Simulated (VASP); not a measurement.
# BiClO (P4/nmm) in VASP: a series of runs

The runs below take BiClO through single point, with PBEsol.

All numbers are computed with VASP 6.6.1; they aren't measurements. Logs are shortened: lines on timing, memory, paths and dates and some standing lists are left out, and cuts for length are marked.

### Step 1. Starting point

The structure is tetragonal, space group P4/nmm (No. 129). The conventional cell has a = 3.868 Å, b = 3.868 Å, c = 7.192 Å, α = 90.00°, β = 90.00°, γ = 90.00°. Around Bi (site symmetry 4mm) lie 4 O at 2.31 Å. Cl (site symmetry 4mm) has 5 Bi at 3.03 to 3.37 Å and 4 O at 3.21 Å and 4 Cl at 3.43 Å as nearest neighbours. Around O (site symmetry -4m2) lie 4 Bi at 2.31 Å.

### Step 2. Single point, PBEsol

The input, INCAR:

```
PREC = Accurate ; ENCUT = 520
EDIFF = 1E-6 ; ISMEAR = 0
SIGMA = 0.02 ; LREAL = False
LASPH = True ; NELM = 80
ALGO = Normal ; ISIF = 2
LWAVE = False ; LCHARG = False
GGA = PS ; NBANDS = 37
```

The input, KPOINTS:

```
regular mesh
0
Gamma
  6 6 4
```

The input, POSCAR:

```
BiClO
1.0
    3.8677141099      0.0000000000      0.0000000000
    0.0000000000      3.8677141099      0.0000000000
    0.0000000000      0.0000000000      7.1919546339
Bi Cl O
2 2 2
Direct
    0.0000000000      0.5000000000      0.1751766245
    0.5000000000      0.0000000000      0.8248233755
    0.0000000000      0.5000000000      0.6443538360
    0.5000000000      0.0000000000      0.3556461640
    0.0000000000      0.0000000000      0.0000000000
    0.5000000000      0.5000000000      0.0000000000
```

Potentials or basis: VASP PAW PBE potentials, release 64 (Bi_d, Cl, O).

Launch:

```console
$ cat potpaw_PBE.64/Bi_d/POTCAR potpaw_PBE.64/Cl/POTCAR potpaw_PBE.64/O/POTCAR > POTCAR
$ mpirun -np 1 vasp_std > vasp.out
```

OUTCAR:

```text
PREC = Accurate
   ENCUT = 520
   EDIFF = 1E-6
   ISMEAR = 0
   LREAL = False
   LASPH = True
   NELM = 80
   ISIF = 2
   GGA = PS

 ion  position               nearest neighbor table
   1  0.000  0.500  0.175-   5 2.31   6 2.31   5 2.31   6 2.31   4 3.03   4 3.03   4 3.03   4 3.03
                             2 3.72   2 3.72   2 3.72   2 3.72
   2  0.500  0.000  0.825-   5 2.31   6 2.31   6 2.31   5 2.31   3 3.03   3 3.03   3 3.03   3 3.03
                             1 3.72   1 3.72   1 3.72   1 3.72
   3  0.000  0.500  0.644-   2 3.03   2 3.03   2 3.03   2 3.03
   4  0.500  0.000  0.356-   1 3.03   1 3.03   1 3.03   1 3.03
   5  0.000  0.000  0.000-   1 2.31   2 2.31   1 2.31   2 2.31
   6  0.500  0.500  0.000-   1 2.31   2 2.31   2 2.31   1 2.31

  LATTYP: Found a simple tetragonal cell.
 ALAT       =     3.8677141099
 C/A-ratio  =     1.8594845507

  Lattice vectors:

 A1 = (   3.8677141099,   0.0000000000,   0.0000000000)
 A2 = (   0.0000000000,   3.8677141099,   0.0000000000)
 A3 = (   0.0000000000,   0.0000000000,   7.1919546339)

Analysis of symmetry for initial positions (statically):
=====================================================================
 Subroutine PRICEL returns:
 Original cell was already a primitive cell.

 Routine SETGRP: Setting up the symmetry group for a
 simple tetragonal supercell.

 Subroutine GETGRP returns: Found 16 space group operations
 (whereof  8 operations were pure point group operations)
 out of a pool of 16 trial point group operations.

The static configuration has the point symmetry D_2d.
 The point group associated with its full space group is D_4h.

Analysis of symmetry for dynamics (positions and initial velocities):
=====================================================================
 Subroutine PRICEL returns:
 Original cell was already a primitive cell.

 Routine SETGRP: Setting up the symmetry group for a
 simple tetragonal supercell.

 Subroutine GETGRP returns: Found 16 space group operations
 (whereof  8 operations were pure point group operations)
 out of a pool of 16 trial point group operations.

The dynamic configuration has the point symmetry D_2d.
 The point group associated with its full space group is D_4h.

 Subroutine INISYM returns: Found 16 space group operations
 (whereof  8 operations are pure point group operations),
 and found     1 'primitive' translations

----------------------------------------------------------------------------------------

                                     Primitive cell

  volume of cell :     107.5860

  direct lattice vectors                    reciprocal lattice vectors
     3.867714110  0.000000000  0.000000000     0.258550651  0.000000000  0.000000000
     0.000000000  3.867714110  0.000000000     0.000000000  0.258550651  0.000000000
     0.000000000  0.000000000  7.191954634     0.000000000  0.000000000  0.139044259

  length of vectors
     3.867714110  3.867714110  7.191954634     0.258550651  0.258550651  0.139044259

  position of ions in fractional coordinates (direct lattice)
     0.000000000  0.500000000  0.175176624
     0.500000000  0.000000000  0.824823376
     0.000000000  0.500000000  0.644353836
     0.500000000  0.000000000  0.355646164
     0.000000000  0.000000000  0.000000000
     0.500000000  0.500000000  0.000000000

  ion indices of the primitive-cell ions
   primitive index   ion index
                 1           1
                 2           2
                 3           3
                 4           4
                 5           5
                 6           6

----------------------------------------------------------------------------------------

 KPOINTS: regular mesh

Automatic generation of k-mesh.
 Grid dimensions read from file:
 generate k-points for:    6    6    4

 Generating k-lattice:

  Cartesian coordinates                     Fractional coordinates (reciprocal lattice)
     0.043091775  0.000000000  0.000000000     0.166666667  0.000000000  0.000000000
     0.000000000  0.043091775  0.000000000     0.000000000  0.166666667  0.000000000
     0.000000000  0.000000000  0.034761065     0.000000000  0.000000000  0.250000000

  Length of vectors
     0.043091775  0.043091775  0.034761065

  Shift w.r.t. Gamma in fractional coordinates (k-lattice)
     0.000000000  0.000000000  0.000000000

 Subroutine IBZKPT returns following result:
 ===========================================

 Found     30 irreducible k-points:

 Following reciprocal coordinates:
            Coordinates               Weight
  0.000000  0.000000  0.000000      1.000000
  0.166667  0.000000  0.000000      4.000000
  0.333333  0.000000  0.000000      4.000000
  0.500000  0.000000  0.000000      2.000000
  0.166667  0.166667  0.000000      4.000000
  0.333333  0.166667  0.000000      8.000000
[... 16 lines left out ...]
  0.333333  0.000000  0.500000      4.000000
  0.500000  0.000000  0.500000      2.000000
 [... further k-points ...]
   k-points           NKPTS =     30   k-points in BZ     NKDIM =     30   number of bands    NBANDS=     37
   number of dos      NEDOS =    301   number of ions     NIONS =      6
   total plane-waves  NPLWV =  48600
   dimension x,y,z NGX =    30 NGY =   30 NGZ =   54
   dimension x,y,z NGXF=    60 NGYF=   60 NGZF=  108
   ions per type =               2   2   2
   NGX,Y,Z   is equivalent  to a cutoff of  12.89, 12.89, 12.48 a.u.
   NGXF,Y,Z  is equivalent  to a cutoff of  25.79, 25.79, 24.96 a.u.
 SYSTEM =  unknown system
   PREC   = accura    normal or accurate (medium, high low for compatibility)
   ISTART =      0    job   : 0-new  1-cont  2-samecut
   ICHARG =      2    charge: 1-file 2-atom 10-const
   ISPIN  =      1    spin polarized calculation?
   LNONCOLLINEAR =      F non collinear calculations
   LSORBIT =      F    spin-orbit coupling
   LASPH  =      T    aspherical Exc in radial PAW
   ENCUT  =  520.0 eV  38.22 Ry    6.18 a.u.   7.19  7.19 13.37*2*pi/ulx,y,z
   NELM   =     80;   NELMIN=  2; NELMDL= -5     # of ELM steps
   EDIFF  = 0.1E-05   stopping-criterion for ELM
   LREAL  =      F    real-space projection
   EDIFFG = 0.1E-04   stopping-criterion for IOM
   NSW    =      0    number of steps for IOM
   IBRION =     -1    ionic relax: 0-MD 1-quasi-New 2-CG
   NFREE  =      0    steps in history (QN), initial steepest desc. (CG)
   ISIF   =      2    stress and relaxation
   ISYM   =      2    0-nonsym 1-usesym 2-fastsym
   POTIM  = 0.5000    time-step for ionic-motion
   TEBEG  =    0.0;   TEEND  =   0.0 temperature during run
   PSTRESS=    0.0 pullay stress
   NELECT =      56.0000    total number of electrons
   NUPDOWN=      -1.0000    fix difference up-down
   EMIN   =  10.00;   EMAX   =-10.00  energy-range for DOS
   EFERMI =   0.00;   METHOD = LEGACY
   ISMEAR =     0;   SIGMA  =   0.02  broadening in eV -4-tet -1-fermi 0-gaus
   EFERMI_NEDOS =   21; number of points for ismear=-14 and -15
   IALGO  =     38    algorithm
   IMIX   =      4    mixing-type and parameters
     AMIX     =   0.40;   BMIX     =  1.00
     AMIX_MAG =   1.60;   BMIX_MAG =  1.00
  volume/ion in A,a.u.               =      17.93       121.00
  Fermi-wavevector in a.u.,A,eV,Ry     =   1.316898  2.488577 23.595516  1.734222
  Thomas-Fermi vector in A             =   2.446978
   LORBIT       =      0    0 simple, 1 ext, 2 COOP (PROOUT), +10 PAW based schemes
   GGA     = PS    functional components
   LHFCALC =     F    Hartree Fock is set to
   AEXX    =    0.0000 exact exchange contribution
   IVDW    =     0    specifies the selected vdW correction
   LEPSILON=     F    determine dielectric tensor
   LRPA    =     F    only Hartree local field effects (RPA)
 non-spin polarized calculation
 Gauss-broadening in eV      SIGMA  =   0.02
  energy-cutoff  :      520.00
  volume of cell :      107.59
 maximum number of plane-waves:      2940
 NGX is ok and might be reduce to    30
   NGX = 15   NGY = 15   NGZ = 27

 number of electron      56.0000002 magnetization

 Free energy of the ion-electron system (eV)
  ---------------------------------------------------
  ext. energy  EPLUGINS =         0.00000000
  ---------------------------------------------------
  free energy    TOTEN  =       -30.85247468 eV

  energy without entropy =      -30.85247468  energy(sigma->0) =      -30.85247468

 E-fermi :   5.1648     XC(G=0): -10.7261

 val. band max:        5.0507141960   @ k =   0.3333   0.0000   0.5000
 cond. band min:       7.6528932367   @ k =   0.0000   0.0000   0.5000
 fundamental gap:      2.6021790407
 Fermi energy:         5.1647936936

 k-point     1 :       0.0000    0.0000    0.0000
  band No.  band energies     occupation
      1     -16.7569      2.00000
      2     -16.5395      2.00000
      3     -16.5395      2.00000
      4     -16.5385      2.00000
      5     -16.5278      2.00000
      6     -16.4911      2.00000
[... 29 lines left out ...]
     36      14.2123      0.00000
     37      14.5207      0.00000

 k-point     2 :       0.1667    0.0000    0.0000
  band No.  band energies     occupation
      1     -16.7472      2.00000
      2     -16.5392      2.00000
      3     -16.5369      2.00000
      4     -16.5352      2.00000
      5     -16.5157      2.00000
      6     -16.5007      2.00000
[... 29 lines left out ...]
     36      14.5942      0.00000
     37      14.7303      0.00000

 k-point     3 :       0.3333    0.0000    0.0000
  band No.  band energies     occupation
      1     -16.7249      2.00000
      2     -16.6063      2.00000
      3     -16.5330      2.00000
      4     -16.5309      2.00000
      5     -16.5140      2.00000
      6     -16.5084      2.00000
[... 29 lines left out ...]
     36      14.6190      0.00000
     37      15.1477      0.00000
[... 761 lines left out ...]
 k-point    23 :       0.3333    0.0000    0.5000
  band No.  band energies     occupation
      1     -16.7249      2.00000
      2     -16.6063      2.00000
      3     -16.5339      2.00000
      4     -16.5309      2.00000
      5     -16.5148      2.00000
      6     -16.5087      2.00000
[... 29 lines left out ...]
     36      15.7897      0.00000
     37      15.9002      0.00000

 k-point    24 :       0.5000    0.0000    0.5000
  band No.  band energies     occupation
      1     -16.6827      2.00000
      2     -16.6827      2.00000
      3     -16.5234      2.00000
      4     -16.5234      2.00000
      5     -16.5227      2.00000
      6     -16.5227      2.00000
[... 29 lines left out ...]
     36      15.3272      0.00000
     37      16.2561      0.00000

 [... further k-points ...]
[... 5 lines left out ...]
  --------------------------------------------------------------------------------------
  -------------------------------------------------------------------------------------
  Total        1.1244344      1.1244344      1.0902129      0.0000000      0.0000000      0.0000000
  in kB       16.7451498     16.7451498     16.2355216      0.0000000      0.0000000      0.0000000
  external PRESSURE =      16.5752737 kB  Pullay stress =       0.0000000 kB

 VOLUME and BASIS-vectors are now :
 -----------------------------------------------------------------------------
  energy-cutoff  :      520.00
  volume of cell :      107.59
      direct lattice vectors                 reciprocal lattice vectors
     3.867714110  0.000000000  0.000000000     0.258550651  0.000000000  0.000000000
     0.000000000  3.867714110  0.000000000     0.000000000  0.258550651  0.000000000
     0.000000000  0.000000000  7.191954634     0.000000000  0.000000000  0.139044259

 POSITION                                       TOTAL-FORCE (eV/Angst)
 -----------------------------------------------------------------------------------
      0.00000      1.93386      1.25986         0.000000      0.000000      0.052041
      1.93386      0.00000      5.93209        -0.000000      0.000000     -0.052041
      0.00000      1.93386      4.63416         0.000000      0.000000     -0.003115
      1.93386      0.00000      2.55779         0.000000     -0.000000      0.003115
      0.00000      0.00000      0.00000         0.000000     -0.000000      0.000000
      1.93386      1.93386      0.00000         0.000000      0.000000      0.000000
 -----------------------------------------------------------------------------------
    total drift:                                0.000000      0.000000     -0.000000

  FREE ENERGIE OF THE ION-ELECTRON SYSTEM (eV)
  ---------------------------------------------------
  free  energy   TOTEN  =       -30.8524746812 eV

  energy  without entropy=      -30.8524746812  energy(sigma->0) =      -30.85247468
```

It took 82 s on 1 thread of Intel Xeon Platinum 8559C (Emerald Rapids), shared host; peak memory 0.25 GiB.

Results:

| Item | Value |
| --- | --- |
| Free energy | -30.8525 eV |
| Pressure | 1.7 GPa |
| Largest force | 0.052 eV/Å |
| Band gap on the k mesh | 2.60 eV, indirect (least direct gap 2.88 eV) |

Forces in eV/Å, atoms in the order of the input:
```
Bi   0.000  0.000  0.052
Bi   0.000  0.000 -0.052
Cl   0.000  0.000 -0.003
Cl   0.000  0.000  0.003
O    0.000  0.000  0.000
O    0.000  0.000  0.000
```

Levels at points of the mesh, in eV from the valence-band top:
| k point | band 24 | band 25 | band 26 | band 27 | band 28 | band 29 | band 30 | band 31 | band 32 | band 33 |
| --- | --- | --- | --- | --- | --- | --- | --- | --- | --- | --- |
| (0.00, 0.00, 0.00) | -1.52 | -1.11 | -1.09 | -1.09 | -0.73 | 3.23 | 3.93 | 5.38 | 5.38 | 6.98 |
| (0.50, 0.00, 0.00) | -1.15 | -0.94 | -0.94 | -0.05 | -0.05 | 4.60 | 4.60 | 5.20 | 5.20 | 6.00 |
| (0.50, 0.50, 0.00) | -0.92 | -0.69 | -0.69 | -0.58 | -0.58 | 4.18 | 4.18 | 5.94 | 5.94 | 6.84 |
| (0.00, 0.00, 0.50) | -1.24 | -0.84 | -0.84 | -0.41 | -0.28 | 2.60 | 3.04 | 5.44 | 5.44 | 7.16 |
| (0.50, 0.00, 0.50) | -1.19 | -0.69 | -0.69 | -0.07 | -0.07 | 4.38 | 4.38 | 5.31 | 5.31 | 5.67 |
| (0.50, 0.50, 0.50) | -1.89 | -1.56 | -1.56 | -0.58 | -0.58 | 4.61 | 4.61 | 6.21 | 6.21 | 6.72 |

Caveat: the PAW data sets were made with another functional, which shifts forces and pressure a little; spin-orbit coupling is left out, which as a rule narrows the gap of such compounds by several tenths of an eV. A k mesh can miss the band edges.

### Step 3. Single point, PBEsol

This run uses another cell than the first one, of 18.49 Å³/atom, 1.031 times its volume.

The input, INCAR:

```
SYSTEM = BiClO
PREC     = Accurate       ! precision mode
ENCUT    = 520            ! plane-wave cutoff, eV
EDIFF    = 1E-6           ! SCF threshold, eV
ISMEAR   = 0              ! smearing method
SIGMA    = 0.02           ! smearing width, eV
LREAL    = .False.        ! projectors in reciprocal space
LASPH    = .True.         ! aspherical terms in the spheres
NELM     = 80             ! most SCF steps
ALGO     = Normal         ! electronic algorithm
ISIF     = 2              ! what is computed and relaxed
LWAVE    = .False.        ! write WAVECAR
LCHARG   = .False.        ! write CHGCAR
GGA      = PS             ! functional
NBANDS   = 37             ! bands
```

The input, KPOINTS:

```
regular mesh
0
Gamma
  6 6 4
  0 0 0
```

The input, POSCAR:

```
BiClO
1.0
    3.8795966913      0.0000000000      0.0000000000
    0.0000000000      3.8795966913      0.0000000000
    0.0000000000      0.0000000000      7.3690376269
Bi Cl O
2 2 2
Direct
    0.0000000000      0.5000000000      0.1712233762
    0.5000000000      0.0000000000      0.8287766238
    0.0000000000      0.5000000000      0.6497150031
    0.5000000000      0.0000000000      0.3502849969
    0.0000000000      0.0000000000      0.0000000000
    0.5000000000      0.5000000000      0.0000000000
```

Potentials or basis: VASP PAW PBE potentials, release 64 (Bi_d, Cl, O).

Launch:

```console
$ cat potpaw_PBE.64/Bi_d/POTCAR potpaw_PBE.64/Cl/POTCAR potpaw_PBE.64/O/POTCAR > POTCAR
$ mpirun -np 1 vasp_std > vasp.out
```

Run time: 78 s. Hardware: 1 thread of Intel Xeon Platinum 8559C (Emerald Rapids), shared host; peak memory 0.26 GiB.

It converged, with:

| Property | Result |
| --- | --- |
| Free energy | -30.8685 eV |
| Pressure | 0.1 GPa |
| Largest force | 0.049 eV/Å |
| Band gap on the k mesh | 2.57 eV, indirect (least direct gap 2.91 eV) |

Forces on the atoms (eV/Å):
```
Bi   0.000  0.000  0.049
Bi   0.000  0.000 -0.049
Cl   0.000  0.000 -0.004
Cl   0.000  0.000  0.004
O    0.000  0.000  0.000
O    0.000  0.000  0.000
```

Levels at points of the mesh, in eV from the valence-band top:
```
           k point  band 24  band 25  band 26  band 27  band 28  band 29  band 30  band 31  band 32  band 33
(0.00, 0.00, 0.00)    -1.44    -1.05    -1.05    -0.94    -0.76     3.08     3.76     5.37     5.37     7.19
(0.50, 0.00, 0.00)    -1.04    -0.90    -0.90    -0.03    -0.03     4.58     4.58     5.22     5.22     5.90
(0.50, 0.50, 0.00)    -0.94    -0.71    -0.71    -0.58    -0.58     4.13     4.13     5.82     5.82     6.79
(0.00, 0.00, 0.50)    -1.22    -0.81    -0.81    -0.37    -0.35     2.57     2.97     5.38     5.38     7.14
(0.50, 0.00, 0.50)    -1.06    -0.69    -0.69    -0.03    -0.03     4.38     4.38     5.30     5.30     5.63
(0.50, 0.50, 0.50)    -1.77    -1.40    -1.40    -0.58    -0.58     4.54     4.54     6.06     6.06     6.63
```

Caveat: the PAW data sets were made with another functional, which shifts forces and pressure a little; spin-orbit coupling is left out, which as a rule narrows the gap of such compounds by several tenths of an eV.
